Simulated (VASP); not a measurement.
# Si (I4_1/amd) in VASP: further runs

Si is run at these levels: r2SCAN; tasks: single point.

Everything below comes from runs of VASP 6.6.1. Logs are shortened: lines on timing, memory, paths and dates and some standing lists are left out, and cuts for length are marked.

### Step 1. The cell of the first run

It takes space group I4_1/amd (No. 141, tetragonal). Conventional cell: a = 3.850 Å, b = 3.850 Å, c = 5.662 Å, α = 90.00°, β = 90.00°, γ = 90.00°. Si (site symmetry -4m2) has 4 Si at 2.39 Å within 3.2 Å.

### Step 2. Single point, r2SCAN (strain +0.000 along x and y, +0.040 along z)

Contents of POSCAR:

```
Si
1.0
    0.0000000000      2.7221053414      2.8309895551
    2.7221053414      0.0000000000      2.8309895551
    2.7221053414      2.7221053414      0.0000000000
Si
2
Direct
    0.5000000000      0.5000000000      0.5000000000
    0.7500000000      0.7500000000      0.7500000000
```

Contents of INCAR.step1:

```
PREC = Accurate ; ENCUT = 520
ISMEAR = 0 ; SIGMA = 0.05
LREAL = False ; LASPH = True
NELM = 100 ; NBANDS = 11
GGA = PE ; ALGO = Normal
EDIFF = 1E-4 ; LWAVE = True
LCHARG = False
```

Contents of INCAR.step2:

```
PREC = Accurate ; ENCUT = 520
EDIFF = 1E-6 ; ISMEAR = 0
SIGMA = 0.05 ; LREAL = False
LASPH = True ; NELM = 100
ALGO = Normal ; ISIF = 2
LWAVE = False ; LCHARG = False
METAGGA = R2SCAN ; LMIXTAU = True
NBANDS = 11 ; ISTART = 1
```

Contents of KPOINTS:

```
regular mesh
0
Gamma
  8 8 8
```

Potentials or basis: VASP PAW PBE potentials, release 64 (Si).

Run with:

```bash
$ cat potpaw_PBE.64/Si/POTCAR > POTCAR
$ cp INCAR.step1 INCAR
$ mpirun -np 1 vasp_std > vasp.out
$ cp INCAR.step2 INCAR
$ mpirun -np 1 vasp_std > vasp.out
```

OUTCAR:

```text
PREC = Accurate
   ENCUT = 520
   EDIFF = 1E-6
   ISMEAR = 0
   LREAL = False
   LASPH = True
   NELM = 100
   ISIF = 2
   METAGGA = R2SCAN
   ISTART = 1

 ion  position               nearest neighbor table
   1  0.500  0.500  0.500-   2 2.39   2 2.39   2 2.39   2 2.39
   2  0.750  0.750  0.750-   1 2.39   1 2.39   1 2.39   1 2.39

  LATTYP: Found a body centered tetragonal cell.
 ALAT       =     3.8496382920
 C/A-ratio  =     1.4707821049

  Lattice vectors:

 A1 = (  -2.7221053414,   0.0000000000,   2.8309895551)
 A2 = (   2.7221053414,   0.0000000000,   2.8309895551)
 A3 = (   0.0000000000,   2.7221053414,  -2.8309895551)

Analysis of symmetry for initial positions (statically):
=====================================================================
 Subroutine PRICEL returns:
 Original cell was already a primitive cell.

 Routine SETGRP: Setting up the symmetry group for a
 body centered tetragonal supercell.

 Subroutine GETGRP returns: Found 16 space group operations
 (whereof  8 operations were pure point group operations)
 out of a pool of 16 trial point group operations.

The static configuration has the point symmetry D_2d.
 The point group associated with its full space group is D_4h.

Analysis of symmetry for dynamics (positions and initial velocities):
=====================================================================
 Subroutine PRICEL returns:
 Original cell was already a primitive cell.

 Routine SETGRP: Setting up the symmetry group for a
 body centered tetragonal supercell.

 Subroutine GETGRP returns: Found 16 space group operations
 (whereof  8 operations were pure point group operations)
 out of a pool of 16 trial point group operations.

The dynamic configuration has the point symmetry D_2d.
 The point group associated with its full space group is D_4h.

 Subroutine INISYM returns: Found 16 space group operations
 (whereof  8 operations are pure point group operations),
 and found     1 'primitive' translations

----------------------------------------------------------------------------------------

                                     Primitive cell

  volume of cell :      41.9545

  direct lattice vectors                    reciprocal lattice vectors
     0.000000000  2.722105341  2.830989555    -0.183681356  0.183681356  0.176616688
     2.722105341  0.000000000  2.830989555     0.183681356 -0.183681356  0.176616688
     2.722105341  2.722105341  0.000000000     0.183681356  0.183681356 -0.176616688

  length of vectors
     3.927385816  3.927385816  3.849638292     0.314119620  0.314119620  0.314119620

  position of ions in fractional coordinates (direct lattice)
     0.500000000  0.500000000  0.500000000
[... 91 lines left out ...]
   EMIN   =  10.00;   EMAX   =-10.00  energy-range for DOS
   EFERMI =   0.00;   METHOD = LEGACY
   ISMEAR =     0;   SIGMA  =   0.05  broadening in eV -4-tet -1-fermi 0-gaus
   EFERMI_NEDOS =   21; number of points for ismear=-14 and -15
   IALGO  =     38    algorithm
   IMIX   =      4    mixing-type and parameters
     AMIX     =   0.40;   BMIX     =  1.00
     AMIX_MAG =   1.60;   BMIX_MAG =  1.00
  volume/ion in A,a.u.               =      20.98       141.56
  Fermi-wavevector in a.u.,A,eV,Ry     =   0.942277  1.780646 12.080433  0.887887
  Thomas-Fermi vector in A             =   2.069871
   LORBIT       =      0    0 simple, 1 ext, 2 COOP (PROOUT), +10 PAW based schemes
   METAGGA = R2SCAN    functional components
   LHFCALC =     F    Hartree Fock is set to
   AEXX    =    0.0000 exact exchange contribution
   IVDW    =     0    specifies the selected vdW correction
   LEPSILON=     F    determine dielectric tensor
   LRPA    =     F    only Hartree local field effects (RPA)
 non-spin polarized calculation
 Gauss-broadening in eV      SIGMA  =   0.05
  energy-cutoff  :      520.00
  volume of cell :       41.95
 maximum number of plane-waves:      1146
 NGX is ok and might be reduce to    30
   NGX = 15   NGY = 15   NGZ = 15

 number of electron       8.0000001 magnetization

 Free energy of the ion-electron system (eV)
  ---------------------------------------------------
  ext. energy  EPLUGINS =         0.00000000
  ---------------------------------------------------
  free energy    TOTEN  =       -17.51188454 eV

  energy without entropy =      -17.51188454  energy(sigma->0) =      -17.51188454

 E-fermi :   5.5867     XC(G=0):  -9.6711

 val. band max:        5.3776593023   @ k =   0.0000   0.0000   0.0000
 cond. band min:       6.0405800002   @ k =   0.3750   0.0000   0.3750
 fundamental gap:      0.6629206979
 Fermi energy:         5.5866816023

 k-point     1 :       0.0000    0.0000    0.0000
  band No.  band energies     occupation
      1      -6.9247      2.00000
      2       5.0750      2.00000
      3       5.3777      2.00000
      4       5.3777      2.00000
      5       7.9642      0.00000
      6       7.9642      0.00000
      7       8.1249      0.00000
      8       8.6712      0.00000
      9      13.0100      0.00000
     10      13.7435      0.00000
     11      13.7650      0.00000
[... 309 lines left out ...]
 k-point    24 :       0.3750    0.0000    0.1250
  band No.  band energies     occupation
      1      -5.3376      2.00000
      2      -0.1041      2.00000
      3       3.4295      2.00000
      4       3.6673      2.00000
      5       7.6297      0.00000
      6       9.1867      0.00000
      7      10.0017      0.00000
      8      10.9968      0.00000
      9      14.9552      0.00000
     10      15.1368      0.00000
     11      15.8111      0.00000

 [... further k-points ...]

------------------------ aborting loop because EDIFF is reached ----------------------------------------

  FORCE on cell =-STRESS in cart. coord.  units (eV):
  Direction    XX          YY          ZZ          XY          YZ          ZX
  --------------------------------------------------------------------------------------
  -------------------------------------------------------------------------------------
  Total       -0.5966683     -0.5966683     -1.7490468      0.0000000     -0.0000000      0.0000000
  in kB      -22.7858583    -22.7858583    -66.7934530      0.0000000     -0.0000000      0.0000000
  external PRESSURE =     -37.4550566 kB  Pullay stress =       0.0000000 kB

 VOLUME and BASIS-vectors are now :
 -----------------------------------------------------------------------------
  energy-cutoff  :      520.00
  volume of cell :       41.95
      direct lattice vectors                 reciprocal lattice vectors
     0.000000000  2.722105341  2.830989555    -0.183681356  0.183681356  0.176616688
     2.722105341  0.000000000  2.830989555     0.183681356 -0.183681356  0.176616688
     2.722105341  2.722105341  0.000000000     0.183681356  0.183681356 -0.176616688

 POSITION                                       TOTAL-FORCE (eV/Angst)
 -----------------------------------------------------------------------------------
      2.72211      2.72211      2.83099        -0.000000     -0.000000     -0.000000
      4.08316      4.08316      4.24648         0.000000      0.000000      0.000000
 -----------------------------------------------------------------------------------
    total drift:                                0.000000     -0.000000     -0.000000

  FREE ENERGIE OF THE ION-ELECTRON SYSTEM (eV)
  ---------------------------------------------------
  free  energy   TOTEN  =       -17.5118845406 eV

  energy  without entropy=      -17.5118845406  energy(sigma->0) =      -17.51188454
```

OUTCAR.step1:

```text
PREC = Accurate
   ENCUT = 520
   ISMEAR = 0
   LREAL = False
   LASPH = True
[... 561 lines left out ...]
      2.72211      2.72211      2.83099        -0.000000     -0.000000      0.000000
      4.08316      4.08316      4.24648         0.000000      0.000000     -0.000000
 -----------------------------------------------------------------------------------
    total drift:                                0.000000     -0.000000     -0.000000

  FREE ENERGIE OF THE ION-ELECTRON SYSTEM (eV)
  ---------------------------------------------------
  free  energy   TOTEN  =       -10.8253185637 eV

  energy  without entropy=      -10.8253185637  energy(sigma->0) =      -10.82531856
```

Run time: 50 s. Hardware: 1 thread of Intel Xeon Platinum 8559C (Emerald Rapids), shared host; peak memory 0.17 GiB.

What came out:

* Free energy: -17.5119 eV
* Pressure: -3.7 GPa
* Band gap on the k mesh: 0.66 eV, indirect (least direct gap 2.59 eV)

Stress tensor (GPa, compression positive):
```
-2.28  0.00  0.00
 0.00 -2.28  0.00
 0.00  0.00 -6.68
```

Caveat: the cell differs from its parent crystal (strain +0.000 along x and y, +0.040 along z); the PAW data sets were made with another functional, which shifts forces and pressure a little.

### Step 3. Single point, r2SCAN (strain +0.040 along x and y, +0.080 along z)

Contents of POSCAR:

```
Si
1.0
    0.0000000000      2.8309895551      2.9398737687
    2.8309895551      0.0000000000      2.9398737687
    2.8309895551      2.8309895551      0.0000000000
Si
2
Direct
    0.5000000000      0.5000000000      0.5000000000
    0.7500000000      0.7500000000      0.7500000000
```

Contents of INCAR.step1:

```
SYSTEM = Si
ALGO     = Normal         ! electronic algorithm
EDIFF    = 1E-4           ! SCF threshold, eV
ENCUT    = 520            ! plane-wave cutoff, eV
GGA      = PE             ! functional
ISMEAR   = 0              ! smearing method
LASPH    = .True.         ! aspherical terms in the spheres
LCHARG   = .False.        ! write CHGCAR
LREAL    = .False.        ! projectors in reciprocal space
LWAVE    = .True.         ! write WAVECAR
NBANDS   = 11             ! bands
NELM     = 80             ! most SCF steps
PREC     = Accurate       ! precision mode
SIGMA    = 0.05           ! smearing width, eV
```

Contents of INCAR.step2:

```
SYSTEM = Si
ALGO     = Normal         ! electronic algorithm
EDIFF    = 1E-6           ! SCF threshold, eV
ENCUT    = 520            ! plane-wave cutoff, eV
ISIF     = 2              ! what is computed and relaxed
ISMEAR   = 0              ! smearing method
ISTART   = 1            
LASPH    = .True.         ! aspherical terms in the spheres
LCHARG   = .False.        ! write CHGCAR
LMIXTAU  = .True.       
LREAL    = .False.        ! projectors in reciprocal space
LWAVE    = .False.        ! write WAVECAR
METAGGA  = R2SCAN         ! meta-GGA
NBANDS   = 11             ! bands
NELM     = 80             ! most SCF steps
PREC     = Accurate       ! precision mode
SIGMA    = 0.05           ! smearing width, eV
```

Contents of KPOINTS:

```
k-points
0
Gamma
  8 8 8
  0 0 0
```

Potentials or basis: VASP PAW PBE potentials, release 64 (Si).

Run with:

```bash
$ cat potpaw_PBE.64/Si/POTCAR > POTCAR
$ cp INCAR.step1 INCAR
$ mpirun -np 1 vasp_std > vasp.out
$ cp INCAR.step2 INCAR
$ mpirun -np 1 vasp_std > vasp.out
```

Wall time 59 s (1 thread of Intel Xeon Platinum 8559C (Emerald Rapids), shared host); peak memory 0.17 GiB.

Results (log left out):

```
Free energy            : -17.2627 eV
Pressure               : -10.9 GPa
Band gap on the k mesh : 0.83 eV, indirect (least direct gap 1.97 eV)
```

Stress tensor (GPa, compression positive):
```
 -9.62   0.00   0.00
  0.00  -9.62   0.00
  0.00   0.00 -13.54
```

Levels at points of the mesh, in eV from the valence-band top:
```
           k point  band 1  band 2  band 3  band 4  band 5  band 6  band 7  band 8  band 9
(0.00, 0.00, 0.00)  -11.54   -0.27    0.00    0.00    1.97    2.53    2.53    2.69    7.62
(0.50, 0.00, 0.00)   -9.48   -6.65   -1.38   -1.05    1.14    3.45    3.64    7.93   10.45
(0.50, 0.50, 0.00)   -7.88   -7.88   -2.50   -2.50    1.28    1.28    9.34    9.34   10.89
(0.50, 0.00, 0.50)   -7.69   -7.69   -2.76   -2.76    0.99    0.99    9.23    9.23   11.15
```

Caveat: the cell differs from its parent crystal (strain +0.040 along x and y, +0.080 along z); the PAW data sets were made with another functional, which shifts forces and pressure a little. A k mesh can miss the band edges.
